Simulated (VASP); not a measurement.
# SrGaSn (P6_3/mmc) in VASP: further runs

SrGaSn is run at these levels: r2SCAN; tasks: single point.

Everything below comes from runs of VASP 6.6.1. Logs are shortened: lines on timing, memory, paths and dates and some standing lists are left out, and cuts for length are marked.

## Step 1: The cell of the first run

Symmetry: P6_3/mmc, No. 194, hexagonal system. Conventional cell: a = 4.647 Å, b = 4.647 Å, c = 19.362 Å, α = 90.00°, β = 90.00°, γ = 120.00°. Sr (site symmetry -3m) has 6 Sn at 3.51 Å and 6 Ga at 4.10 Å and 8 Sr at 4.65 to 4.84 Å within 4.9 Å. Sr (site symmetry -6m2) has 6 Ga at 3.20 Å and 6 Sn at 3.72 Å within 4.2 Å. Ga (site symmetry 3m) has 3 Sn at 2.81 Å and 3 Sr at 3.20 Å and 1 Ga at 3.49 Å within 3.7 Å. Within 3.8 Å of Sn (site symmetry 3m) lie 3 Ga at 2.81 Å and 6 Sr at 3.51 to 3.72 Å.

## Step 2: Single point, r2SCAN

Input file POSCAR:

```
SrGaSn
1.0
    4.6472667802      0.0000000000      0.0000000000
   -2.3236333901      4.0246510898      0.0000000000
    0.0000000000      0.0000000000     19.3617791500
Sr Ga Sn
4 4 4
Direct
    0.0000000000      0.0000000000      0.0000000000
    0.0000000000      0.0000000000      0.5000000000
    0.0000000000      0.0000000000      0.2500000000
    0.0000000000      0.0000000000      0.7500000000
    0.3333333333      0.6666666667      0.1599680818
    0.6666666667      0.3333333333      0.6599680818
    0.3333333333      0.6666666667      0.3400319182
    0.6666666667      0.3333333333      0.8400319182
    0.3333333333      0.6666666667      0.6168970549
    0.6666666667      0.3333333333      0.1168970549
    0.3333333333      0.6666666667      0.8831029451
    0.6666666667      0.3333333333      0.3831029451
```

Input file INCAR.step1:

```
SYSTEM = SrGaSn
  PREC = Accurate
  ENCUT = 550
  ISMEAR = -1
  SIGMA = 0.1
  LREAL = .FALSE.
  LASPH = .TRUE.
  NELM = 120
  NBANDS = 86
  GGA = PE
  ALGO = Normal
  EDIFF = 1E-5
  LWAVE = .TRUE.
  LCHARG = .FALSE.
  GGA_COMPAT = .FALSE.
  KPAR = 4
```

Input file INCAR.step2:

```
SYSTEM = SrGaSn
  PREC = Accurate
  ENCUT = 550
  EDIFF = 1E-6
  ISMEAR = -1
  SIGMA = 0.1
  LREAL = .FALSE.
  LASPH = .TRUE.
  NELM = 120
  ALGO = Normal
  ISIF = 2
  LWAVE = .FALSE.
  LCHARG = .FALSE.
  METAGGA = R2SCAN
  LMIXTAU = .TRUE.
  NBANDS = 86
  ISTART = 1
  GGA_COMPAT = .FALSE.
  KPAR = 4
```

Input file KPOINTS:

```
Automatic mesh
0
G
  9 9 2
  0 0 0
```

Potentials or basis: VASP PAW PBE potentials, release 64 (Sr_sv, Ga_d, Sn_d).

Run with:

```sh
> cat potpaw_PBE.64/Sr_sv/POTCAR potpaw_PBE.64/Ga_d/POTCAR potpaw_PBE.64/Sn_d/POTCAR > POTCAR
> cp INCAR.step1 INCAR
> mpirun -np 4 vasp_std > vasp.out
> cp INCAR.step2 INCAR
> mpirun -np 4 vasp_std > vasp.out
```

OUTCAR:

```text
SYSTEM = SrGaSn
   PREC = Accurate
   ENCUT = 550
   EDIFF = 1E-6
   ISMEAR = -1
   LREAL = .FALSE.
   LASPH = .TRUE.
   NELM = 120
   ISIF = 2
   METAGGA = R2SCAN
   ISTART = 1

 ion  position               nearest neighbor table
   1  0.000  0.000  0.000-  10 3.51  11 3.51  11 3.51  10 3.51  10 3.51  11 3.51   3 4.84   4 4.84

   2  0.000  0.000  0.500-   9 3.51  12 3.51   9 3.51  12 3.51  12 3.51   9 3.51   3 4.84   4 4.84

   3  0.000  0.000  0.250-   5 3.20   7 3.20   5 3.20   7 3.20   5 3.20   7 3.20  10 3.72  12 3.72
                            10 3.72  12 3.72  10 3.72  12 3.72   1 4.84   2 4.84
   4  0.000  0.000  0.750-   6 3.20   8 3.20   6 3.20   8 3.20   6 3.20   8 3.20   9 3.72  11 3.72
                             9 3.72  11 3.72   9 3.72  11 3.72   1 4.84   2 4.84
   5  0.333  0.667  0.160-  10 2.81  10 2.81  10 2.81   3 3.20   3 3.20   3 3.20
   6  0.667  0.333  0.660-   9 2.81   9 2.81   9 2.81   4 3.20   4 3.20   4 3.20
   7  0.333  0.667  0.340-  12 2.81  12 2.81  12 2.81   3 3.20   3 3.20   3 3.20
   8  0.667  0.333  0.840-  11 2.81  11 2.81  11 2.81   4 3.20   4 3.20   4 3.20
   9  0.333  0.667  0.617-   6 2.81   6 2.81   6 2.81   2 3.51   2 3.51   2 3.51   4 3.72   4 3.72
                             4 3.72
  10  0.667  0.333  0.117-   5 2.81   5 2.81   5 2.81   1 3.51   1 3.51   1 3.51   3 3.72   3 3.72
                             3 3.72
  11  0.333  0.667  0.883-   8 2.81   8 2.81   8 2.81   1 3.51   1 3.51   1 3.51   4 3.72   4 3.72
                             4 3.72
  12  0.667  0.333  0.383-   7 2.81   7 2.81   7 2.81   2 3.51   2 3.51   2 3.51   3 3.72   3 3.72
                             3 3.72

  LATTYP: Found a hexagonal cell.
 ALAT       =     4.6472667802
 C/A-ratio  =     4.1662723630

  Lattice vectors:

 A1 = (   4.6472667802,   0.0000000000,   0.0000000000)
 A2 = (  -2.3236333901,   4.0246510898,   0.0000000000)
 A3 = (   0.0000000000,   0.0000000000,  19.3617791500)

Analysis of symmetry for initial positions (statically):
=====================================================================
 Subroutine PRICEL returns:
 Original cell was already a primitive cell.

 Routine SETGRP: Setting up the symmetry group for a
 hexagonal supercell.

 Subroutine GETGRP returns: Found 24 space group operations
 (whereof 12 operations were pure point group operations)
 out of a pool of 24 trial point group operations.

The static configuration has the point symmetry D_3d.
 The point group associated with its full space group is D_6h.

Analysis of symmetry for dynamics (positions and initial velocities):
=====================================================================
 Subroutine PRICEL returns:
[... 144 lines left out ...]
   ISMEAR =    -1;   SIGMA  =   0.10  broadening in eV -4-tet -1-fermi 0-gaus
   EFERMI_NEDOS =   21; number of points for ismear=-14 and -15
   IALGO  =     38    algorithm
   IMIX   =      4    mixing-type and parameters
     AMIX     =   0.40;   BMIX     =  1.00
     AMIX_MAG =   1.60;   BMIX_MAG =  1.00
  volume/ion in A,a.u.               =      30.18       203.65
  Fermi-wavevector in a.u.,A,eV,Ry     =   1.214894  2.295817 20.081754  1.475967
  Thomas-Fermi vector in A             =   2.350299
   LORBIT       =      0    0 simple, 1 ext, 2 COOP (PROOUT), +10 PAW based schemes
   METAGGA = R2SCAN    functional components
   LHFCALC =     F    Hartree Fock is set to
   AEXX    =    0.0000 exact exchange contribution
   IVDW    =     0    specifies the selected vdW correction
   LEPSILON=     F    determine dielectric tensor
   LRPA    =     F    only Hartree local field effects (RPA)
 non-spin polarized calculation
  energy-cutoff  :      550.00
  volume of cell :      362.14
 maximum number of plane-waves:     10680
 NGX is ok and might be reduce to    36
   NGX = 17   NGY = 17   NGZ = 75

 number of electron     147.9999996 magnetization

 Free energy of the ion-electron system (eV)
  ---------------------------------------------------
  ext. energy  EPLUGINS =         0.00000000
  ---------------------------------------------------
  free energy    TOTEN  =      -212.69662266 eV

  energy without entropy =     -212.61606894  energy(sigma->0) =     -212.65634580

 E-fermi :   4.5263     XC(G=0):  -9.8981

 val. band max:        4.4875063321   @ k =   0.0000   0.0000   0.5000
 cond. band min:       4.5577604091   @ k =   0.1111   0.1111   0.0000
 fundamental gap:      0.0702540770
 Fermi energy:         4.5262582118

 k-point     1 :       0.0000    0.0000    0.0000
  band No.  band energies     occupation
      1     -33.2314      2.00000
      2     -33.2314      2.00000
      3     -32.6094      2.00000
      4     -32.6094      2.00000
      5     -17.3669      2.00000
      6     -17.3669      2.00000
[... 2125 lines left out ...]
     85       8.0978      0.00000
     86       8.1111      0.00000

------------------------ aborting loop because EDIFF is reached ----------------------------------------

  FORCE on cell =-STRESS in cart. coord.  units (eV):
  Direction    XX          YY          ZZ          XY          YZ          ZX
  --------------------------------------------------------------------------------------
  -------------------------------------------------------------------------------------
  Total       -5.4910607     -5.4910607     -3.9814217      0.0000000      0.0000000      0.0000000
  in kB      -24.2938152    -24.2938152    -17.6147978      0.0000000      0.0000000      0.0000000
  external PRESSURE =     -22.0674761 kB  Pullay stress =       0.0000000 kB

 VOLUME and BASIS-vectors are now :
 -----------------------------------------------------------------------------
  energy-cutoff  :      550.00
  volume of cell :      362.14
      direct lattice vectors                 reciprocal lattice vectors
     4.647266780  0.000000000  0.000000000     0.215180244  0.124234372  0.000000000
    -2.323633390  4.024651090  0.000000000     0.000000000  0.248468744  0.000000000
     0.000000000  0.000000000 19.361779150     0.000000000  0.000000000  0.051648146

 POSITION                                       TOTAL-FORCE (eV/Angst)
 -----------------------------------------------------------------------------------
      0.00000      0.00000      0.00000        -0.000000      0.000000      0.000000
      0.00000      0.00000      9.68089        -0.000000      0.000000      0.000000
      0.00000      0.00000      4.84044        -0.000000      0.000000      0.000000
      0.00000      0.00000     14.52133        -0.000000      0.000000      0.000000
     -0.00000      2.68310      3.09727         0.000000      0.000000     -0.003309
      2.32363      1.34155     12.77816        -0.000000      0.000000     -0.003309
     -0.00000      2.68310      6.58362         0.000000     -0.000000      0.003309
      2.32363      1.34155     16.26451        -0.000000     -0.000000      0.003309
     -0.00000      2.68310     11.94422         0.000000      0.000000      0.000933
      2.32363      1.34155      2.26333         0.000000     -0.000000      0.000933
     -0.00000      2.68310     17.09844        -0.000000      0.000000     -0.000933
      2.32363      1.34155      7.41755        -0.000000     -0.000000     -0.000933
 -----------------------------------------------------------------------------------
    total drift:                                0.000000      0.000000     -0.000000

  FREE ENERGIE OF THE ION-ELECTRON SYSTEM (eV)
  ---------------------------------------------------
  free  energy   TOTEN  =      -212.6966226648 eV

  energy  without entropy=     -212.6160689383  energy(sigma->0) =     -212.65634580
```

OSZICAR.step1:

```text
N       E                     dE             d eps       ncg     rms          rms(c)
DAV:   1     0.191235614845E+04    0.19124E+04   -0.69350E+04  4462   0.249E+03
DAV:   2     0.354918640914E+03   -0.15574E+04   -0.15124E+04  4248   0.740E+02
DAV:   3    -0.354127778923E+00   -0.35527E+03   -0.34426E+03  4710   0.269E+02
DAV:   4    -0.378454534313E+02   -0.37491E+02   -0.36919E+02  5286   0.807E+01
DAV:   5    -0.404985605295E+02   -0.26531E+01   -0.26350E+01  6928   0.197E+01    0.299E+01
DAV:   6    -0.401372909664E+02    0.36127E+00   -0.22272E+00  6108   0.602E+00    0.166E+01
DAV:   7    -0.400787920829E+02    0.58499E-01   -0.90364E-01  5624   0.372E+00    0.249E+00
DAV:   8    -0.400824726710E+02   -0.36806E-02   -0.21803E-01  6196   0.147E+00    0.964E-01
DAV:   9    -0.400854827033E+02   -0.30100E-02   -0.27573E-02  6800   0.480E-01    0.271E-01
DAV:  10    -0.400859388382E+02   -0.45613E-03   -0.20680E-03  6082   0.137E-01    0.133E-01
DAV:  11    -0.400859892560E+02   -0.50418E-04   -0.30868E-04  5144   0.621E-02    0.336E-02
DAV:  12    -0.400860102632E+02   -0.21007E-04   -0.43063E-05  3514   0.246E-02    0.252E-02
DAV:  13    -0.400860102652E+02   -0.19609E-08   -0.62746E-06  2888   0.127E-02
   1 F= -.40086010E+02 E0= -.40038592E+02  d E =-.948374E-01
```

Wall time 15 min (4 MPI ranks of Intel Xeon Platinum 8488C (Sapphire Rapids), shared host); peak memory 0.95 GiB.

Results:

- Free energy: -212.6966 eV
- Pressure: -2.2 GPa
- Largest force: 0.003 eV/Å
- Band gap on the k mesh: zero (bands 74 and 75 overlap by 0.67 eV)

Forces on the atoms (eV/Å):
```
Sr   0.000  0.000  0.000
Sr   0.000  0.000  0.000
Sr   0.000  0.000  0.000
Sr   0.000  0.000  0.000
Ga   0.000  0.000 -0.003
Ga   0.000  0.000 -0.003
Ga   0.000  0.000  0.003
Ga   0.000  0.000  0.003
Sn   0.000  0.000  0.001
Sn   0.000  0.000  0.001
Sn   0.000  0.000 -0.001
Sn   0.000  0.000 -0.001
```

Caveat: the PAW data sets were made with another functional, which shifts forces and pressure a little; spin-orbit coupling is left out, which moves the levels of the heavy elements.

## Step 3: Single point, r2SCAN

This run uses another cell than the first one, of 27.90 Å³/atom.

Input file POSCAR:

```
SrGaSn
1.0
    4.5272833227      0.0000000000      0.0000000000
   -2.2636416614      3.9207423676      0.0000000000
    0.0000000000      0.0000000000     18.8618954100
Sr Ga Sn
4 4 4
Direct
    0.0000000000      0.0000000000      0.0000000000
    0.0000000000      0.0000000000      0.5000000000
    0.0000000000      0.0000000000      0.2500000000
    0.0000000000      0.0000000000      0.7500000000
    0.3333333333      0.6666666667      0.1594731197
    0.6666666667      0.3333333333      0.6594731197
    0.3333333333      0.6666666667      0.3405268803
    0.6666666667      0.3333333333      0.8405268803
    0.3333333333      0.6666666667      0.6158769022
    0.6666666667      0.3333333333      0.1158769022
    0.3333333333      0.6666666667      0.8841230978
    0.6666666667      0.3333333333      0.3841230978
```

Input file INCAR.step1:

```
PREC     = Accurate       # precision mode
ENCUT    = 550            # plane-wave cutoff, eV
ISMEAR   = -1             # smearing method
SIGMA    = 0.1            # smearing width, eV
LREAL    = F              # projectors in reciprocal space
LASPH    = T              # aspherical terms in the spheres
NELM     = 120            # most SCF steps
NBANDS   = 86             # bands
GGA      = PE             # functional
ALGO     = Normal         # electronic algorithm
EDIFF    = 1E-5           # SCF threshold, eV
LWAVE    = T              # write WAVECAR
LCHARG   = F              # write CHGCAR
GGA_COMPAT= F            
KPAR     = 4
```

Input file INCAR.step2:

```
PREC     = Accurate       # precision mode
ENCUT    = 550            # plane-wave cutoff, eV
EDIFF    = 1E-6           # SCF threshold, eV
ISMEAR   = -1             # smearing method
SIGMA    = 0.1            # smearing width, eV
LREAL    = F              # projectors in reciprocal space
LASPH    = T              # aspherical terms in the spheres
NELM     = 120            # most SCF steps
ALGO     = Normal         # electronic algorithm
ISIF     = 2              # what is computed and relaxed
LWAVE    = F              # write WAVECAR
LCHARG   = F              # write CHGCAR
METAGGA  = R2SCAN         # meta-GGA
LMIXTAU  = T            
NBANDS   = 86             # bands
ISTART   = 1            
GGA_COMPAT= F            
KPAR     = 4
```

Input file KPOINTS:

```
Automatic mesh
0
Gamma
  9 9 2
```

Potentials or basis: VASP PAW PBE potentials, release 64 (Sr_sv, Ga_d, Sn_d).

Run with:

```sh
> cat potpaw_PBE.64/Sr_sv/POTCAR potpaw_PBE.64/Ga_d/POTCAR potpaw_PBE.64/Sn_d/POTCAR > POTCAR
> cp INCAR.step1 INCAR
> mpirun -np 4 vasp_std > vasp.out
> cp INCAR.step2 INCAR
> mpirun -np 4 vasp_std > vasp.out
```

OUTCAR:

```text
PREC = Accurate
   ENCUT = 550
   EDIFF = 1E-6
   ISMEAR = -1
   LREAL = F
   LASPH = T
   NELM = 120
   ISIF = 2
   METAGGA = R2SCAN
   ISTART = 1

 ion  position               nearest neighbor table
   1  0.000  0.000  0.000-  10 3.41  11 3.41  10 3.41  11 3.41  10 3.41  11 3.41   5 3.98   8 3.98
                             5 3.98   8 3.98   8 3.98   5 3.98   3 4.72   4 4.72
   2  0.000  0.000  0.500-   9 3.41  12 3.41  12 3.41   9 3.41  12 3.41   9 3.41   6 3.98   7 3.98
                             7 3.98   6 3.98   6 3.98   7 3.98   3 4.72   4 4.72
   3  0.000  0.000  0.250-   5 3.12   7 3.12   5 3.12   7 3.12   5 3.12   7 3.12  10 3.64  12 3.64
[... 2380 lines left out ...]
  energy-cutoff  :      550.00
  volume of cell :      334.80
      direct lattice vectors                 reciprocal lattice vectors
     4.527283323  0.000000000  0.000000000     0.220883017  0.127526869  0.000000000
    -2.263641661  3.920742368  0.000000000     0.000000000  0.255053739  0.000000000
     0.000000000  0.000000000 18.861895410     0.000000000  0.000000000  0.053016941

 POSITION                                       TOTAL-FORCE (eV/Angst)
 -----------------------------------------------------------------------------------
      0.00000      0.00000      0.00000         0.000000      0.000000     -0.000000
      0.00000      0.00000      9.43095         0.000000      0.000000     -0.000000
      0.00000      0.00000      4.71547         0.000000     -0.000000     -0.000000
      0.00000      0.00000     14.14642         0.000000      0.000000     -0.000000
     -0.00000      2.61383      3.00797        -0.000000      0.000000      0.002409
      2.26364      1.30691     12.43891         0.000000      0.000000      0.002409
     -0.00000      2.61383      6.42298         0.000000     -0.000000     -0.002409
      2.26364      1.30691     15.85393         0.000000      0.000000     -0.002409
     -0.00000      2.61383     11.61661         0.000000     -0.000000      0.001205
      2.26364      1.30691      2.18566        -0.000000      0.000000      0.001205
     -0.00000      2.61383     16.67624        -0.000000     -0.000000     -0.001205
      2.26364      1.30691      7.24529        -0.000000      0.000000     -0.001205
 -----------------------------------------------------------------------------------
    total drift:                                0.000000      0.000000      0.000000

  FREE ENERGIE OF THE ION-ELECTRON SYSTEM (eV)
  ---------------------------------------------------
  free  energy   TOTEN  =      -212.8192233275 eV

  energy  without entropy=     -212.7431113345  energy(sigma->0) =     -212.78116733
```

OUTCAR.step1:

```text
PREC = Accurate
   ENCUT = 550
   ISMEAR = -1
   LREAL = F
   LASPH = T
[... 2407 lines left out ...]
     -0.00000      2.61383     11.61661        -0.000000     -0.000000     -0.075869
      2.26364      1.30691      2.18566         0.000000      0.000000     -0.075869
     -0.00000      2.61383     16.67624        -0.000000     -0.000000      0.075869
      2.26364      1.30691      7.24529         0.000000      0.000000      0.075869
 -----------------------------------------------------------------------------------
    total drift:                                0.000000      0.000000      0.000000

  FREE ENERGIE OF THE ION-ELECTRON SYSTEM (eV)
  ---------------------------------------------------
  free  energy   TOTEN  =       -40.0281253777 eV

  energy  without entropy=      -39.9372162895  energy(sigma->0) =      -39.98267083
```

Run time: 17 min. Hardware: 4 MPI ranks of Intel Xeon Platinum 8259CL at 2.50GHz (Skylake/Cascade Lake), shared host; peak memory 0.9 GiB.

Results:

```yaml
Free_energy: -212.8192 eV
Pressure: 1.0 GPa
Band_gap_on_the_k_mesh: zero (bands 74 and 75 overlap by 0.62 eV)
```

Forces in eV/Å, atoms in the order of the input:
```
Sr   0.000  0.000  0.000
Sr   0.000  0.000  0.000
Sr   0.000  0.000  0.000
Sr   0.000  0.000  0.000
Ga   0.000  0.000  0.002
Ga   0.000  0.000  0.002
Ga   0.000  0.000 -0.002
Ga   0.000  0.000 -0.002
Sn   0.000  0.000  0.001
Sn   0.000  0.000  0.001
Sn   0.000  0.000 -0.001
Sn   0.000  0.000 -0.001
```

Stress tensor (GPa, compression positive):
```
1.03 0.00 0.00
0.00 1.03 0.00
0.00 0.00 0.82
```

Caveat: the PAW data sets were made with another functional, which shifts forces and pressure a little; spin-orbit coupling is left out, which moves the levels of the heavy elements.

The gap in the log of VASP goes by the Fermi energy; the results here count the filled bands.